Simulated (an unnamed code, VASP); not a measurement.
# VBrO in two plane-wave programs, part 2 of 3

One calculation is typed for both programs; each brings its own data sets and cutoff. How far apart do they land? The cell is taken from a series of runs on this material, whose earlier steps may have relaxed, scaled, displaced or heated it; both programs get it as it stands.

VASP 6.6.1 and the unnamed code.

So far: Starting point; the unnamed code: electric field gradients, PBE, DFT+U.

## (3) VASP: electric field gradients, PBE, DFT+U

Level of this step: PBE, DFT+U (V d 3 eV), spin-polarised from a ferromagnetic start; plane waves and PAW (Br, V_sv, O) (VASP).

The same cell, functional, mesh and smearing now go to VASP, with its own data sets and cutoff.

Lines of VASP's logs that name or quote its potential files are left out.

Input file INCAR:

```
SYSTEM = VBrO
PREC = Accurate
ENCUT = 520
EDIFF = 1E-06
NELM = 100
ISMEAR = -1
SIGMA = 0.01
LREAL = .FALSE.
ALGO = Normal
GGA = PE
NBANDS = 35
ISPIN = 2
MAGMOM = -0.02 -0.02 1.54 1.54 -0.01 -0.01
LDAU = .TRUE.
LDAUTYPE = 2
LDAUL = -1 2 -1
LDAUU = 0 3 0
LDAUJ = 0 0 0
LDAUPRINT = 1
LASPH = .TRUE.
LMAXMIX = 4
LORBIT = 11
LWAVE = .FALSE.
LCHARG = .FALSE.
KPAR = 2
ISIF = 2
LEFG = .TRUE.
```

Input file POSCAR:

```
VBrO
1.0
    3.3800000000      0.0000000000      0.0000000000
    0.0000000000      3.7750000000      0.0000000000
    0.0000000000      0.0000000000      8.4250000000
Br V O
2 2 2
Direct
    0.5000000000      0.0000000000      0.6720000000
    0.0000000000      0.5000000000      0.3280000000
    0.0000000000      0.0000000000      0.8960000000
    0.5000000000      0.5000000000      0.1040000000
    0.5000000000      0.0000000000      0.0370000000
    0.0000000000      0.5000000000      0.9630000000
```

Input file KPOINTS:

```
Automatic mesh
0
Gamma
5 5 2
0 0 0
```

PAW data sets: Br, V_sv and O (PBE family, release 64).

The run is started by

```sh
> mpirun -np 2 vasp_std
```

Numbers of over 12 decimals in the logs are rounded to 6 here.

Log:

```text
[banner, memory and clock lines left out]
running    2 mpi-ranks, on    1 nodes
 distrk:  each k-point on    1 cores,    2 groups
 distr:  one band on    1 cores,    1 groups

 POSCAR found type information on POSCAR BrV O
 POSCAR found :  3 types and       6 ions
 LDA part: xc-table for (Slater+PW92), standard interpolation
 POSCAR, INCAR and KPOINTS ok, starting setup
 FFT: planning ... GRIDC
 FFT: planning ... GRID_SOFT
 FFT: planning ... GRID
 WAVECAR not read
 entering main loop
       N       E                     dE             d eps       ncg     rms          rms(c)
DAV:   1     0.627520909435E+03    0.62752E+03   -0.28610E+04  2728   0.146E+03
DAV:   2     0.145645768453E+02   -0.61296E+03   -0.58829E+03  2741   0.433E+02
DAV:   3    -0.421506388299E+02   -0.56715E+02   -0.55715E+02  3040   0.132E+02
DAV:   4    -0.435091565664E+02   -0.13585E+01   -0.13524E+01  3033   0.194E+01
DAV:   5    -0.435264402894E+02   -0.17284E-01   -0.17246E-01  2959   0.237E+00    0.299E+01
DAV:   6    -0.374160251697E+02    0.61104E+01   -0.62710E+01  3051   0.553E+01    0.148E+01
DAV:   7    -0.365470845487E+02    0.86894E+00   -0.13757E+01  3062   0.344E+01    0.119E+01
DAV:   8    -0.370483893596E+02   -0.50130E+00   -0.34212E+00  2823   0.721E+00    0.735E+00
DAV:   9    -0.370306327627E+02    0.17757E-01   -0.89718E-01  3074   0.815E+00    0.278E+00
DAV:  10    -0.372484467761E+02   -0.21781E+00   -0.18160E-01  2768   0.409E+00    0.138E+00
DAV:  11    -0.372737150304E+02   -0.25268E-01   -0.40711E-02  2884   0.160E+00    0.565E-01
DAV:  12    -0.372801628789E+02   -0.64478E-02   -0.56820E-03  2789   0.734E-01    0.361E-01
DAV:  13    -0.372812675444E+02   -0.11047E-02   -0.17257E-03  2826   0.349E-01    0.134E-01
DAV:  14    -0.372815938810E+02   -0.32634E-03   -0.39085E-04  3003   0.156E-01    0.761E-02
DAV:  15    -0.372816682783E+02   -0.74397E-04   -0.12514E-04  2882   0.848E-02    0.295E-02
DAV:  16    -0.372816870178E+02   -0.18739E-04   -0.59136E-05  2803   0.451E-02    0.128E-02
DAV:  17    -0.372816881713E+02   -0.11535E-05   -0.45136E-06  2206   0.146E-02    0.863E-03
DAV:  18    -0.372816885998E+02   -0.42851E-06   -0.14985E-06  1877   0.785E-03
ion   1
     0.0000000     0.0000000     0.0000000    -0.9286939     0.0000000    -0.8452843
     0.0000501     0.0000000     0.0000000    -0.9286939     0.0000000    -0.8452843
     0.0000689     0.0000000     0.0000000    -0.9286939     0.0000000    -0.8452843
     0.0000949     0.0000000     0.0000000    -0.9286939     0.0000000    -0.8452843
     0.0001307     0.0000000     0.0000000    -0.9286938     0.0000000    -0.8452842

     0.0000000     0.0000000     0.0000000   -68.6966620     0.0000000   -70.6122698
     0.0000501     0.0000000     0.0000000   -68.6934249     0.0000000   -70.6089497
     0.0000689     0.0000000     0.0000000   -68.6916233     0.0000000   -70.6071031
     0.0000949     0.0000000     0.0000000   -68.6887108     0.0000000   -70.6041187
     0.0001307     0.0000000     0.0000000   -68.6840256     0.0000000   -70.5993190

ion   2
     0.0000000     0.0000000     0.0000000    -0.9286939     0.0000000    -0.8452843
     0.0000501     0.0000000     0.0000000    -0.9286939     0.0000000    -0.8452843
     0.0000689     0.0000000     0.0000000    -0.9286939     0.0000000    -0.8452843
     0.0000949     0.0000000     0.0000000    -0.9286939     0.0000000    -0.8452843
     0.0001307     0.0000000     0.0000000    -0.9286938     0.0000000    -0.8452842

     0.0000000     0.0000000     0.0000000   -68.6966620     0.0000000   -70.6122698
     0.0000501     0.0000000     0.0000000   -68.6934249     0.0000000   -70.6089497
     0.0000689     0.0000000     0.0000000   -68.6916233     0.0000000   -70.6071031
     0.0000949     0.0000000     0.0000000   -68.6887108     0.0000000   -70.6041187
     0.0001307     0.0000000     0.0000000   -68.6840256     0.0000000   -70.5993190

ion   3
     0.0000000     0.0000000     0.0000000    -7.7010329     0.0000000    17.5438881
     0.0000431     0.0000000     0.0000000    -7.7010328     0.0000000    17.5438879
     0.0000593     0.0000000     0.0000000    -7.7010328     0.0000000    17.5438878
     0.0000817     0.0000000     0.0000000    -7.7010327     0.0000000    17.5438875
     0.0001125     0.0000000     0.0000000    -7.7010325     0.0000000    17.5438870

     0.0000000     0.0000000     0.0000000   -38.5153359     0.0000000    26.4030327
     0.0000431     0.0000000     0.0000000   -38.5151231     0.0000000    26.4033518
     0.0000593     0.0000000     0.0000000   -38.5149978     0.0000000    26.4035406
     0.0000817     0.0000000     0.0000000   -38.5147916     0.0000000    26.4038521
     0.0001125     0.0000000     0.0000000   -38.5144542     0.0000000    26.4043628

ion   4
     0.0000000     0.0000000     0.0000000    -7.7010329     0.0000000    17.5438881
     0.0000431     0.0000000     0.0000000    -7.7010328     0.0000000    17.5438879
     0.0000593     0.0000000     0.0000000    -7.7010328     0.0000000    17.5438878
     0.0000817     0.0000000     0.0000000    -7.7010327     0.0000000    17.5438875
     0.0001125     0.0000000     0.0000000    -7.7010325     0.0000000    17.5438870

     0.0000000     0.0000000     0.0000000   -38.5153359     0.0000000    26.4030327
     0.0000431     0.0000000     0.0000000   -38.5151231     0.0000000    26.4033518
     0.0000593     0.0000000     0.0000000   -38.5149978     0.0000000    26.4035406
     0.0000817     0.0000000     0.0000000   -38.5147916     0.0000000    26.4038521
     0.0001125     0.0000000     0.0000000   -38.5144542     0.0000000    26.4043628

ion   5
     0.0000000     0.0000000     0.0000000     1.2314463     0.0000000     1.6547765
     0.0000293     0.0000000     0.0000000     1.2314463     0.0000000     1.6547765
     0.0000403     0.0000000     0.0000000     1.2314463     0.0000000     1.6547765
     0.0000555     0.0000000     0.0000000     1.2314462     0.0000000     1.6547764
     0.0000765     0.0000000     0.0000000     1.2314462     0.0000000     1.6547764

     0.0000000     0.0000000     0.0000000     5.6595497     0.0000000     6.5995173
     0.0000293     0.0000000     0.0000000     5.6595480     0.0000000     6.5995154
     0.0000403     0.0000000     0.0000000     5.6595469     0.0000000     6.5995142
     0.0000555     0.0000000     0.0000000     5.6595450     0.0000000     6.5995120
     0.0000765     0.0000000     0.0000000     5.6595418     0.0000000     6.5995084

ion   6
     0.0000000     0.0000000     0.0000000     1.2314463     0.0000000     1.6547765
     0.0000293     0.0000000     0.0000000     1.2314463     0.0000000     1.6547765
     0.0000403     0.0000000     0.0000000     1.2314463     0.0000000     1.6547765
     0.0000555     0.0000000     0.0000000     1.2314462     0.0000000     1.6547764
     0.0000765     0.0000000     0.0000000     1.2314462     0.0000000     1.6547764

     0.0000000     0.0000000     0.0000000     5.6595497     0.0000000     6.5995173
     0.0000293     0.0000000     0.0000000     5.6595480     0.0000000     6.5995154
     0.0000403     0.0000000     0.0000000     5.6595469     0.0000000     6.5995142
     0.0000555     0.0000000     0.0000000     5.6595450     0.0000000     6.5995120
     0.0000765     0.0000000     0.0000000     5.6595418     0.0000000     6.5995084

   1 F= -.37281689E+02 E0= -.37281689E+02  d E =-.957768E-17  mag=     4.0001
```

Hardware: 2 MPI ranks of AMD EPYC 7R43 (Zen 3), shared host.

From OUTCAR (step 3):

```text
ion  position               nearest neighbor table
   1  0.500  0.000  0.672-   3 2.53   3 2.53
   2  0.000  0.500  0.328-   4 2.53   4 2.53
   3  0.000  0.000  0.896-   6 1.97   6 1.97   5 2.07   5 2.07   1 2.53   1 2.53
   4  0.500  0.500  0.104-   5 1.97   5 1.97   6 2.07   6 2.07   2 2.53   2 2.53
   5  0.500  0.000  0.037-   4 1.97   4 1.97   3 2.07   3 2.07
   6  0.000  0.500  0.963-   3 1.97   3 1.97   4 2.07   4 2.07

  LATTYP: Found a simple orthorhombic cell.
 ALAT       =     3.3800000000
 B/A-ratio  =     1.1168639053
 C/A-ratio  =     2.4926035503

 Subroutine GETGRP returns: Found  8 space group operations
 (whereof  4 operations were pure point group operations)

The static configuration has the point symmetry C_2v.
 The point group associated with its full space group is D_2h.

 Found     18 irreducible k-points:

   k-points           NKPTS =     18   k-points in BZ     NKDIM =     18   number of bands    NBANDS=     35

   dimension x,y,z NGX =    28 NGY =   28 NGZ =   64
   dimension x,y,z NGXF=    56 NGYF=   56 NGZF=  128

   ENCUT  =  520.0 eV  38.22 Ry    6.18 a.u.   6.28  7.02 15.66*2*pi/ulx,y,z

   NELECT =      52.0000    total number of electrons

 k-points in reciprocal lattice and weights: Automatic mesh
   0.00000000  0.00000000  0.00000000       0.020
   0.20000000  0.00000000  0.00000000       0.040
   0.40000000  0.00000000  0.00000000       0.040
   0.00000000  0.20000000  0.00000000       0.040
   0.20000000  0.20000000  0.00000000       0.080
   0.40000000  0.20000000  0.00000000       0.080
   0.00000000  0.40000000  0.00000000       0.040
   0.20000000  0.40000000  0.00000000       0.080
   0.40000000  0.40000000  0.00000000       0.080
[...]
0.20000000  0.40000000  0.50000000       0.080
   0.40000000  0.40000000  0.50000000       0.080

atom =   3  type =  2  l = 2

 onsite density matrix

spin component  1

  0.9229  0.0000  0.0000  0.0000  0.0000
  0.0000  0.1110  0.0000  0.0000  0.0000
  0.0000  0.0000  0.8697  0.0000 -0.1655
  0.0000  0.0000  0.0000  0.2271  0.0000
  0.0000  0.0000 -0.1655  0.0000  0.2681

spin component  2

  0.0446  0.0000  0.0000  0.0000  0.0000
  0.0000  0.0784  0.0000  0.0000  0.0000
  0.0000  0.0000  0.0668  0.0000  0.0526
  0.0000  0.0000  0.0000  0.1696  0.0000
  0.0000  0.0000  0.0526  0.0000  0.1659

 occupancies and eigenvectors

  o =  0.0441  v =  0.0000  0.0000  0.0000  0.0000  0.0000  0.0000  0.0000 -0.9182  0.0000  0.3962      0.0000  0.0000  0.0000  0.0000  0.0000  0.0000  0.0000  0.0000  0.0000  0.0000
  o =  0.0446  v =  0.0000  0.0000  0.0000  0.0000  0.0000  1.0000  0.0000  0.0000  0.0000  0.0000      0.0000  0.0000  0.0000  0.0000  0.0000  0.0000  0.0000  0.0000  0.0000  0.0000
  o =  0.0784  v =  0.0000  0.0000  0.0000  0.0000  0.0000  0.0000  1.0000  0.0000  0.0000  0.0000      0.0000  0.0000  0.0000  0.0000  0.0000  0.0000  0.0000  0.0000  0.0000  0.0000
  o =  0.1110  v =  0.0000  1.0000  0.0000  0.0000  0.0000  0.0000  0.0000  0.0000  0.0000  0.0000      0.0000  0.0000  0.0000  0.0000  0.0000  0.0000  0.0000  0.0000  0.0000  0.0000
  o =  0.1696  v =  0.0000  0.0000  0.0000  0.0000  0.0000  0.0000  0.0000  0.0000 -1.0000  0.0000      0.0000  0.0000  0.0000  0.0000  0.0000  0.0000  0.0000  0.0000  0.0000  0.0000
  o =  0.1886  v =  0.0000  0.0000  0.0000  0.0000  0.0000  0.0000  0.0000 -0.3962  0.0000 -0.9182      0.0000  0.0000  0.0000  0.0000  0.0000  0.0000  0.0000  0.0000  0.0000  0.0000
  o =  0.2256  v =  0.0000  0.0000 -0.2488  0.0000 -0.9685  0.0000  0.0000  0.0000  0.0000  0.0000      0.0000  0.0000  0.0000  0.0000  0.0000  0.0000  0.0000  0.0000  0.0000  0.0000
  o =  0.2271  v =  0.0000  0.0000  0.0000  1.0000  0.0000  0.0000  0.0000  0.0000  0.0000  0.0000      0.0000  0.0000  0.0000  0.0000  0.0000  0.0000  0.0000  0.0000  0.0000  0.0000
  o =  0.9122  v =  0.0000  0.0000 -0.9685  0.0000  0.2488  0.0000  0.0000  0.0000  0.0000  0.0000      0.0000  0.0000  0.0000  0.0000  0.0000  0.0000  0.0000  0.0000  0.0000  0.0000
  o =  0.9229  v =  1.0000  0.0000  0.0000  0.0000  0.0000  0.0000  0.0000  0.0000  0.0000  0.0000      0.0000  0.0000  0.0000  0.0000  0.0000  0.0000  0.0000  0.0000  0.0000  0.0000

atom =   4  type =  2  l = 2

 onsite density matrix

spin component  1

spin component  2

  0.0446  0.0000  0.0000  0.0000  0.0000
  0.0000  0.0784  0.0000  0.0000  0.0000
  0.0000  0.0000  0.0668  0.0000  0.0526
  0.0000  0.0000  0.0000  0.1696  0.0000
[...]
o =  0.1886  v =  0.0000  0.0000  0.0000  0.0000  0.0000  0.0000  0.0000  0.3962 -0.0000  0.9182      0.0000  0.0000  0.0000  0.0000  0.0000  0.0000  0.0000  0.0000  0.0000  0.0000
  o =  0.2256  v =  0.0000  0.0000 -0.2488  0.0000 -0.9685  0.0000  0.0000  0.0000  0.0000  0.0000      0.0000  0.0000  0.0000  0.0000  0.0000  0.0000  0.0000  0.0000  0.0000  0.0000
  o =  0.2271  v =  0.0000  0.0000  0.0000  1.0000  0.0000  0.0000  0.0000  0.0000  0.0000  0.0000      0.0000  0.0000  0.0000  0.0000  0.0000  0.0000  0.0000  0.0000  0.0000  0.0000
  o =  0.9122  v =  0.0000  0.0000 -0.9685  0.0000  0.2488  0.0000  0.0000  0.0000  0.0000  0.0000      0.0000  0.0000  0.0000  0.0000  0.0000  0.0000  0.0000  0.0000  0.0000  0.0000
  o =  0.9229  v =  1.0000  0.0000  0.0000  0.0000  0.0000  0.0000  0.0000  0.0000  0.0000  0.0000      0.0000  0.0000  0.0000  0.0000  0.0000  0.0000  0.0000  0.0000  0.0000  0.0000

 average (electrostatic) potential at core
       1 -61.5734       2 -61.5734       3 -77.1627       4 -77.1627       5 -71.9852
       6 -71.9852

 E-fermi :   3.7933

 spin component 1
 k-point     1 :       0.0000    0.0000    0.0000
  band No.  band energies     occupation
    ...
     24       1.9463      1.00000
     25       2.0162      1.00000
     26       2.3236      1.00000
     27       2.3953      1.00000
     28       3.1298      1.00000
     29       5.7355      0.00000
     30       6.0355      0.00000
     31       6.3022      0.00000
     32       6.7884      0.00000
     33       6.8418      0.00000
    ...

 k-point     2 :       0.2000    0.0000    0.0000
  band No.  band energies     occupation
    ...
     24       1.7482      1.00000
     25       2.4760      1.00000
     26       2.5292      1.00000
     27       2.6078      1.00000
     28       3.3640      1.00000
     29       5.6423      0.00000
     30       5.9158      0.00000
     31       6.0909      0.00000
     32       6.2760      0.00000
     33       6.8199      0.00000
    ...

 k-point     3 :       0.4000    0.0000    0.0000
  band No.  band energies     occupation
    ...
     24       1.8309      1.00000
     25       2.6073      1.00000
     26       3.0091      1.00000
     27       3.1022      1.00000
     28       3.1134      1.00000
     29       5.4621      0.00000
     30       5.5929      0.00000
     31       6.1791      0.00000
     32       6.2299      0.00000
     33       6.5895      0.00000
    ...

 k-point     4 :       0.0000    0.2000    0.0000
  band No.  band energies     occupation
    ...
     24       1.8994      1.00000
     25       1.9848      1.00000
     26       2.5862      1.00000
     27       2.6592      1.00000
     28       3.0608      1.00000
     29       5.2222      0.00000
     30       5.4582      0.00000
     31       6.6816      0.00000
     32       6.8433      0.00000
     33       6.8769      0.00000
    ...

 k-point     5 :       0.2000    0.2000    0.0000
  band No.  band energies     occupation
    ...
     24       1.5888      1.00000
     25       2.4312      1.00000
     26       2.5961      1.00000
     27       2.6233      1.00000
     28       3.3031      1.00000
     29       5.0859      0.00000
     30       5.3542      0.00000
     31       6.2131      0.00000
     32       6.3158      0.00000
     33       7.1075      0.00000
    ...

 k-point     6 :       0.4000    0.2000    0.0000
  band No.  band energies     occupation
    ...
     24       1.7011      1.00000
     25       2.5240      1.00000
     26       2.7474      1.00000
     27       2.9300      1.00000
     28       3.0688      1.00000
     29       4.8685      0.00000
     30       5.0397      0.00000
     31       6.2472      0.00000
     32       6.4202      0.00000
     33       6.9900      0.00000
    ...

  Total        5.2111274      5.3625250      3.8544905      0.0000000      0.0000000      0.0000000
  in kB       77.6673891     79.9238406     57.4478783      0.0000000      0.0000000      0.0000000
  external PRESSURE =      71.6797027 kB  Pullay stress =       0.0000000 kB

  energy-cutoff  :      520.00
  volume of cell :      107.50
      direct lattice vectors                 reciprocal lattice vectors
     3.380000000  0.000000000  0.000000000     0.295857988  0.000000000  0.000000000
     0.000000000  3.775000000  0.000000000     0.000000000  0.264900662  0.000000000
     0.000000000  0.000000000  8.425000000     0.000000000  0.000000000  0.118694362

 POSITION                                       TOTAL-FORCE (eV/Angst)
 -----------------------------------------------------------------------------------
      1.69000      0.00000      5.66160         0.000000      0.000000     -0.119618
      0.00000      1.88750      2.76340         0.000000      0.000000      0.119618
      0.00000      0.00000      7.54880         0.000000      0.000000     -0.924067
      1.69000      1.88750      0.87620         0.000000      0.000000      0.924067
      1.69000      0.00000      0.31172         0.000000      0.000000      0.384161
      0.00000      1.88750      8.11328         0.000000      0.000000     -0.384161
 -----------------------------------------------------------------------------------
    total drift:                                0.000000      0.000000      0.000000

  FREE ENERGIE OF THE ION-ELECTRON SYSTEM (eV)
  ---------------------------------------------------
  free  energy   TOTEN  =       -37.2816885998 eV

  energy  without entropy=      -37.2816885998  energy(sigma->0) =      -37.28168860

 Electric field gradients after diagonalization (V/A^2)
 (convention: |V_zz| > |V_xx| > |V_yy|)
----------------------------------------------------------------------
 ion       V_xx      V_yy      V_zz     asymmetry (V_yy - V_xx)/ V_zz
----------------------------------------------------------------------
   1      87.229    34.289  -121.518       0.436
   2      87.229    34.289  -121.518       0.436
   3      47.045     5.289   -52.334       0.798
   4      47.045     5.289   -52.334       0.798
   5      -9.019    -4.432    13.451       0.341
   6      -9.019    -4.432    13.451       0.341
----------------------------------------------------------------------

 total charge
# of ion       s       p       d       tot
------------------------------------------
    1        1.616   3.282   0.020   4.917
    2        1.616   3.282   0.020   4.917
    3        2.226   6.214   2.898  11.338
    4        2.226   6.214   2.898  11.338
    5        1.559   3.537   0.000   5.096
    6        1.559   3.537   0.000   5.096
--------------------------------------------------
tot         10.800  26.065   5.836  42.702

 magnetization (x)
# of ion       s       p       d       tot
------------------------------------------
    1       -0.000  -0.019   0.003  -0.016
    2       -0.000  -0.019   0.003  -0.016
    3        0.021   0.016   1.868   1.904
    4        0.021   0.016   1.868   1.904
    5       -0.002  -0.004   0.000  -0.006
    6       -0.002  -0.004   0.000  -0.006
--------------------------------------------------
tot          0.036  -0.014   3.742   3.764

[... 6 further parts left out ...]
```

The magnetic state follows from one typed start and may not be the lowest. The atoms bear forces, and field gradients depend strongly on their positions.

## (4) Side by side

Known differences besides the potentials themselves: VASP starts from the moments at which the unnamed code ended; U acts on the PAW sphere in VASP and on atomic orbitals in the unnamed code, so only states and trends compare; the cutoff is 420 eV in the unnamed code and 520 eV in VASP; the unnamed code adds the response of the frozen cores to the gradients, VASP leaves it out; site moments are counted in spheres of each program's own size. Total energies have different zeros and are not compared.

Compared:

```csv
quantity,unnamed code,VASP,difference
gap on the k mesh (eV),1.360,1.274,+0.087
total moment (μB),4.00,4.00,0.00
moment on V3 (μB),1.54,1.90,-0.37
moment on V4 (μB),1.54,1.90,-0.37
Vzz at Br1 (V/Å²),-143.0,-121.5,-21.5
Vzz at Br2 (V/Å²),-143.0,-121.5,-21.5
Vzz at V3 (V/Å²),-64.8,-52.3,-12.5
Vzz at V4 (V/Å²),-64.8,-52.3,-12.5
Vzz at O5 (V/Å²),17.2,13.5,+3.8
Vzz at O6 (V/Å²),17.2,13.5,+3.8
```

Forces (eV/Å; atoms numbered as in POSCAR):

```csv
atom,"unnamed code x, y, z","VASP x, y, z"
Br1,"0.000, 0.000, -0.052","0.000, 0.000, -0.120"
Br2,"0.000, 0.000, 0.052","0.000, 0.000, 0.120"
V3,"0.000, 0.000, -0.819","0.000, 0.000, -0.924"
V4,"0.000, 0.000, 0.819","0.000, 0.000, 0.924"
O5,"0.000, 0.000, 0.320","0.000, 0.000, 0.384"
O6,"0.000, 0.000, -0.320","0.000, 0.000, -0.384"
```

The forces differ by 47 meV/Å r.m.s., which is 14.0 % of the r.m.s. force of 0.34 eV/Å (both taken over all components). A gap on the mesh is an upper bound, since the band edges may lie between its points.

(Continued in part 3 of 3.)

[Lines on the potential files, build, host, timing and source positions are cut from VASP's logs without a mark.]

[Logs are printed without paths, hosts, clocks, repeated set-up lines and the standing remarks that a program may print on its own settings, such as how far it seeks lower states.]

[Hosts, paths, dates, database ids (printed as entryN), source tags and the programs' standing remarks are cut or masked in the printed files.]
